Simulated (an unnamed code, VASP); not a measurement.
# Cross-check of CuPd (Skaergaardite) between VASP and the unnamed code, part 2 of 2

One calculation is typed for both programs; each brings its own data sets. How far apart do they land? The cell is taken from a series of runs on this material, whose earlier steps may have relaxed, scaled, displaced or heated it; both programs get it as it stands.

VASP 6.6.1 and the unnamed code.

So far: The structure; VASP: zone-centre phonons, PBEsol.

## Step 3: unnamed code: zone-centre phonons, PBEsol

Level of this step: the unnamed code beside VASP: Kohn-Sham DFT, plane waves, PBEsol (unnamed code).

The unnamed code runs on its default PAW (the set named soft_2) files.

The same cell, functional, mesh and smearing now go to the unnamed code, which takes its cutoff from its data sets.

Contents of input.yaml:

```yaml
crystal:
  lattice:
    - [2.9906151773, 0.0, 0.0]
    - [0.0, 2.9906151773, 0.0]
    - [0.0, 0.0, 2.9906151773]
  atoms:
    - { symbol: Cu, position: [0.0, 0.0, 0.0] }
    - { symbol: Pd, position: [0.5, 0.5, 0.5] }
kpoints:
  mp_grid: { grid: [16, 16, 16] }
hamiltonian:
  xc: pbesol
scf:
  occupations: { method: methfessel_paxton, width: 0.2 }
output:
  eigenvalues: true
phonons:
  method: dfpt
  qmesh: [4, 4, 4]
  temperatures: { t_max: 1000, t_step: 50 }
  qpath:
    path:
      - [[0.0, 0.0, 0.0], [0.0, 0.5, 0.0], [0.5, 0.5, 0.0], [0.0, 0.0, 0.0], [0.5, 0.5, 0.5], [0.0, 0.5, 0.0]]
      - [[0.5, 0.5, 0.5], [0.5, 0.5, 0.0]]
    npoints: 10
```

Started as:

```sh
dft run input.yaml --threads 4 --pin off --max-ram 7168MiB --backend cpu --events-out ev --progress --plain --runs-dir out
```

Numbers of over 12 decimals in the logs are rounded to 6 here.

The program printed:

```text
Engine: dft, aarch64-unknown-linux-gnu
Pseudopotentials: kind: paw
Pseudopotential: Cu, paw, valence charge 19, recommended cutoff 420 eV (normal), Cu.paw
Pseudopotential: Pd, paw, valence charge 18, recommended cutoff 420 eV (normal), Pd.paw
Functional definition: PBEsol
  exchange = pbesol_x
  correlation = pbesol_c
Crystal: 2 atoms, lattice volume = 26.747 Å³
Basis set: ecut = 420 eV, 485 PW (Γ), exchange–correlation on 40×40×40 points (8 copies of the dense FFT grid, shifted against one another)
Bands: 23, of which v1, the nominal top of the filled ones, is band 19 counted from 1 (18 counted from 0)
Symmetry: 48 space group operations
k-points: 165 of 4096
Non-local potential: Cu, projectors of the file, l = 0: 3, l = 1: 2, l = 2: 3, l = 3: 1
Non-local potential: Pd, projectors of the file, l = 0: 2, l = 1: 2, l = 2: 2, l = 3: 1
PAW form: soft (Blöchl's): semilocal exchange-correlation on the pseudo side does not see the compensation charge
PAW frozen core: Cu, regenerated for the run's functional, and the local potential with it (the file was generated under x = pbe(κ = 0.804, μ = 0.219515), c = pbe(β = 0.066725))
PAW frozen core: Pd, regenerated for the run's functional, and the local potential with it (the file was generated under x = pbe(κ = 0.804, μ = 0.219515), c = pbe(β = 0.066725))
PAW one-centre angular grid: Cu, 590 points (default); XC on 64 Gauss nodes
PAW one-centre angular grid: Pd, 590 points (default); XC on 64 Gauss nodes
Initial density: superposition of atomic densities (neutral atoms: chi_scale 0, normalization atom), corrected by the library's trained network
Initial wavefunctions: pseudopotential atomic-orbital guess
Functional: x = pbesol(κ = 0.804, μ = 0.123457), c = pbesol(β = 0.046)
SCF iter   1: F=—  HF=-13495.631169 eV  |F-HF|=—  |Δ(HF+E_count)|=         —  Δρ=1.57e-2  dr2=3.84e-2  ethr=1.77e-3  ⟨swp⟩=5.0  Hψ=15317  notcnv=0
preconditioner: auto → none  [metal: Δε(μ)=0.020 eV  Ē_g=10.494 eV  σ=0.200 eV  W_gap=0.08  n_scr=6 (ndim 8)  ℏωp=32.9 eV  f_vac=0.000  D(μ)=1.73/eV (n_scr^D=18)  sad-step TF]
SCF iter   2: F=—  HF=-13495.624019 eV  |F-HF|=—  |Δ(HF+E_count)|=   7.15e-3  S|Δr|=    0.00e0  Δρ=4.93e-3  dr2=4.85e-3  ethr=1.04e-4  ⟨swp⟩=2.4  Hψ=7044  notcnv=0
SCF iter   3: F=—  HF=-13495.622996 eV  |F-HF|=—  |Δ(HF+E_count)|=   1.02e-3  S|Δr|=    0.00e0  Δρ=8.55e-4  dr2=9.77e-5  ethr=1.31e-5  ⟨swp⟩=2.7  Hψ=5877  notcnv=0
SCF iter   4: F=—  HF=-13495.622970 eV  |F-HF|=—  |Δ(HF+E_count)|=   2.65e-5  S|Δr|=    0.00e0  Δρ=1.65e-4  dr2=5.90e-6  ethr=2.64e-7  ⟨swp⟩=1.3  Hψ=4092  notcnv=0
SCF iter   5: F=—  HF=-13495.622964 eV  |F-HF|=—  |Δ(HF+E_count)|=   6.23e-6  S|Δr|=    0.00e0  Δρ=3.28e-5  dr2=2.05e-7  ethr=1.59e-8  ⟨swp⟩=2.5  Hψ=5313  notcnv=0
SCF iter   6: F=—  HF=-13495.622964 eV  |F-HF|=—  |Δ(HF+E_count)|=   2.89e-8  S|Δr|=    0.00e0  Δρ=1.61e-6  dr2=2.93e-10  ethr=5.55e-10  ⟨swp⟩=2.1  Hψ=5341  notcnv=0
SCF iter   7: F=-13495.622964 eV  HF=-13495.622964 eV  |F-HF|=0.00e0  |Δ(HF+E_count)|=  4.91e-11  S|Δr|=    0.00e0  Δρ=1.12e-7  dr2=8.58e-13  ethr=1.00e-12  ⟨swp⟩=6.5  Hψ=18188  notcnv=0
the search or the solves at the SCF's close seem to have found levels that the self-consistency loop had missed (the run counts 1). By its estimate they hold under 1e-12 electrons; where the run keeps them, the occupations were computed again with them
SCF 1 converged in 7 iterations: F = -13495.622964 eV  dr2 = 8.58e-13
  greatest PAW one-centre occupation: 1.000 electrons in one spin orbital (limit 2), on the Cu atom at site 0 (counted from 0), in its partial waves of l = 0
phonons: the bands overlap, so this run is a metal and interpolates without the dipole-dipole term. If the crystal is really an insulator or semiconductor, its LO-TO splitting is missing
NSCF: frozen V_eff on 165 k-points
WARN: eigensolver did not converge (k=110): 1 band(s) unlocked after 20 sweeps at ethr=1.14e-12 eV (storage-precision floor; scheduled 1.00e-12 eV) (lowest unlocked band 22, counted from 0; max residual 8.56e-6 eV among the unlocked bands, 8.56e-6 eV over every band; other slots of this pass that fall short are told together in one closing line; warning suppressed until the next SCF loop or pass starts)
NSCF: frozen V_eff on 405 k-points
DFPT response loops at q = (0, 0, 0) (fractional): preconditioner auto → Kerker (q_TF=auto, 2.880 Å⁻¹) (partly filled bands, converged f_vac=0.000); β = 1.00, the filter's whole step (`scf.mixing.beta` (0.50) is not read by the response loops under this deck's `scf.mixing.preconditioner`; to damp them name `kerker` or `kerker_dos`, under which they read `scf.mixing.beta`, and type it under 1.00, their step now; both keys bind the ground state too); Broyden in place of MSR1
NSCF: frozen V_eff on 2592 k-points
DFPT response loops at q = (0, 0, 0.25) (fractional): mixed as the last ones told, above
NSCF: frozen V_eff on 1458 k-points
DFPT response loops at q = (0, 0, -0.5) (fractional): mixed as the last ones told, above
NSCF: frozen V_eff on 4608 k-points
DFPT response loops at q = (0, 0.25, 0.25) (fractional): mixed as the last ones told, above
NSCF: frozen V_eff on 2592 k-points
DFPT response loops at q = (0, 0.25, -0.5) (fractional): mixed as the last ones told, above
NSCF: frozen V_eff on 1458 k-points
DFPT response loops at q = (0, -0.5, -0.5) (fractional): mixed as the last ones told, above
NSCF: frozen V_eff on 4352 k-points
DFPT response loops at q = (0.25, 0.25, 0.25) (fractional): mixed as the last ones told, above
NSCF: frozen V_eff on 4608 k-points
DFPT response loops at q = (0.25, 0.25, -0.5) (fractional): mixed as the last ones told, above
NSCF: frozen V_eff on 2592 k-points
DFPT response loops at q = (0.25, -0.5, -0.5) (fractional): mixed as the last ones told, above
NSCF: frozen V_eff on 810 k-points
DFPT response loops at q = (-0.5, -0.5, -0.5) (fractional): mixed as the last ones told, above
SCF converged after 7 iterations
Stability not checked: this state was not tested for a lower state beside it, because cold or Methfessel-Paxton smearing, or corrected tetrahedra, fill the levels in a way that the test cannot read (fill_not_monotonic; see scf.lower_state_search)
Free energy (F): -13495.622964 eV
Harris-Foulkes:  -13495.622964 eV  (|F-HF|=0.00e0)
Internal energy: -13495.630057 eV  (E = F + TS)
E sigma→0 (E₀):  -13495.624737 eV
Entropy (-TS):   0.007094 eV (3.547 meV/atom)
Fermi energy:    17.699505 eV
--- Per-component energies (eV) ---
  E_band       = -492.764405
  E_kinetic    = 813.947505
  E_local      = -5896.643154  (includes V_loc(G=0)·N_el)
  E_nonlocal   = 612.740956
  E_hartree    = 2542.620151
  E_xc         = -256.413466
  E_vxc        = -326.172707  (∫ρ·V_xc dr)
  E_paw        = -5312.794933  (= ΣΔE_a)
  E_vpaw       = -781.877692  (= ΣTr[D̂ρ^β])
  E_aug_tail   = 0.000435  (compensation charges beyond the density's cutoff)
  E_ewald      = -5999.596278
  E_core_change = 0.508726  (= ΣΔE_core)
  E_smearing   = 0.007094  (= −TS)
  E_closure    = -0.000000  (closes the sum)
  Σ components = -13495.622964   (vs F -13495.622964, Δ=0.00e0)
--- Band table (eV; the first three rows and the last of 165) ---
  k-point 0: bands = [... 15 lower, 16.6453, 17.6137, 17.6137, 17.6137, 26.5958, 26.5958, 26.5958, 33.6704]
  k-point 1: bands = [... 15 lower, 16.6577, 17.5426, 17.5426, 17.5921, 26.1130, 26.7510, 26.7510, 33.6155]
  k-point 2: bands = [... 15 lower, 16.6937, 17.3467, 17.3467, 17.5283, 24.9760, 27.1987, 27.1987, 33.4598]
  k-point 164: bands = [... 15 lower, 16.5173, 17.5521, 17.5521, 24.0224, 25.6150, 25.6150, 25.6150, 26.9961]
--- Phonons (Γ-DFPT): 2 representative perturbations + reference (Σ response iterations 8) ---
  ASR residual: 3.640e-5 → 0.000e0 eV/Å²; symmetrization residual: 3.501e-6 eV/Å²
  ASR residual per site (eV/Å²): 3.64e-5 2.32e-5
  Γ frequencies (cm⁻¹): 0.00 0.00 0.00 209.21 209.21 209.21
--- Phonons (arbitrary-q DFPT): 10 irreducible q on the 4×4×4 mesh ---
  q = [0.0000, 0.0000, 0.0000] (star 1, of the zone-centre solve; hermiticity 1.09e-6, symmetrization 5.98e-12): -0.00 0.00 0.00 209.21 209.21 209.21
  q = [0.0000, 0.0000, 0.2500] (star 6, 4 solved perturbations in 4032 linear systems a pass and spin channel, the states on 1296 of 4096 k-point pairs; hermiticity 1.70e-6, symmetrization 1.89e-12): 79.91 79.91 104.36 197.68 197.68 206.27
  q = [0.0000, 0.0000, -0.5000] (star 3, 4 solved perturbations in 2268 linear systems a pass and spin channel, the states on 729 of 4096 k-point pairs; hermiticity 1.22e-8, symmetrization 1.03e-8): 128.29 128.29 164.08 178.17 178.17 184.69
  q = [0.0000, 0.2500, 0.2500] (star 12, 4 solved perturbations in 7056 linear systems a pass and spin channel, the states on 2304 of 4096 k-point pairs; hermiticity 1.43e-6, symmetrization 1.09e-13): 34.66 102.60 147.79 181.74 188.52 218.38
  q = [0.0000, 0.2500, -0.5000] (star 12, 6 solved perturbations on 1296 of 4096 k-point pairs; hermiticity 2.19e-6, symmetrization 1.17e-8): 89.39 100.45 126.54 174.68 210.14 214.15
  q = [0.0000, -0.5000, -0.5000] (star 3, 4 solved perturbations in 2268 linear systems a pass and spin channel, the states on 729 of 4096 k-point pairs; hermiticity 5.72e-6, symmetrization 1.36e-10): 45.93 45.93 126.18 172.54 227.91 227.91
  q = [0.2500, 0.2500, 0.2500] (star 8, 2 solved perturbations on 2176 of 4096 k-point pairs; hermiticity 1.11e-6, symmetrization 6.20e-13): 89.30 89.30 122.47 196.27 203.16 203.16
  q = [0.2500, 0.2500, -0.5000] (star 12, 4 solved perturbations in 7056 linear systems a pass and spin channel, the states on 2304 of 4096 k-point pairs; hermiticity 2.09e-6, symmetrization 1.02e-8): 83.37 94.48 138.43 175.45 208.26 211.58
  q = [0.2500, -0.5000, -0.5000] (star 6, 4 solved perturbations in 4032 linear systems a pass and spin channel, the states on 1296 of 4096 k-point pairs; hermiticity 5.67e-6, symmetrization 9.43e-10): 94.57 94.57 136.70 172.05 209.29 209.29
  q = [-0.5000, -0.5000, -0.5000] (star 1, 2 solved perturbations on 405 of 4096 k-point pairs; hermiticity 8.16e-10, symmetrization 4.08e-10): 147.79 147.79 147.79 166.49 166.49 166.49
  sum rule: each row above includes the acoustic sum rule's correction from the zone centre's row sums; it moved no ω² by more than (0.39 cm⁻¹)²
  mesh force constants: q→R imaginary residual 3.60e-18; ASR residual 3.640e-5 → 0.000e0 eV/Å²; symmetrization residual 5.329e-15 eV/Å²
  interpolated dispersion: 62 rows × 6 modes
  density of states and harmonic sums: on the 24×24×24 q-mesh, interpolated from the force constants of a 4×4×4 supercell (no non-analytic term)
  largest difference from the sums on the solved wave vectors: F 1.14e-2 eV, S 1.54e-5 and C_V 4.02e-6 eV/K
  zero-point energy: 0.055619 eV/cell   skipped modes (ω ≤ 0): 3   left out of the sums: 3.62e-5 of the cell's modes: C_V's classical limit lies that fraction below 3 k_B per atom; for a crystal, a wire or a layer, F and S can be off by more, and a phonons.interpolated_qmesh denser along its periods is the remedy for the sampling
```

Elapsed: 11 min, on 4 threads of Arm Neoverse V1, shared host; peak memory 3.5 GiB.

## Step 4: Differences

Known differences besides the potentials themselves: VASP's run holds the zone centre alone; the data sets hold 37 valence electrons in the unnamed code (on its default PAW (the set named soft_2) files) and 21 in VASP; the cutoff is 420 eV in the unnamed code and 600 eV in VASP; the unnamed code makes its cores anew for this functional, VASP keeps those of its PBE data sets. Total energies have different zeros and are not compared.

Compared:

```
                  quantity  unnamed  VASP  difference
optical mode 1 to 3 (cm⁻¹)   209.2  209.7     -0.23 %
```

Modes are paired by rising frequency, not by their patterns, so a pair may set unlike modes beside each other; they are those without the splitting of longitudinal modes.

## Step 5: Results

```json
{
 "r.m.s. difference of the optical zone-centre modes, each program's sorted by frequency (zone-centre phonons, PBEsol)": "0.48 cm⁻¹"
}
```

The r.m.s. difference of the optical zone-centre modes, each program's sorted by frequency is 0.48 cm⁻¹ (zone-centre phonons, PBEsol). The data sets hold unlike numbers of valence electrons (37 in the unnamed code and 21 in VASP), so part of the differences may come from the potentials. Such differences can come from data sets, numerical settings and the points named under the comparisons, not from the functional's error against experiment.

[Lines on the potential files, build, host, timing and source positions are cut from VASP's logs without a mark.]

[Logs are printed without paths, hosts, clocks, repeated set-up lines and the standing remarks that a program may print on its own settings, such as how far it seeks lower states.]

[Hosts, paths, dates, database ids (printed as entryN), source tags and the programs' standing remarks are cut or masked in the printed files.]

[VASP runs that did not converge can be left out without a line of their own.]
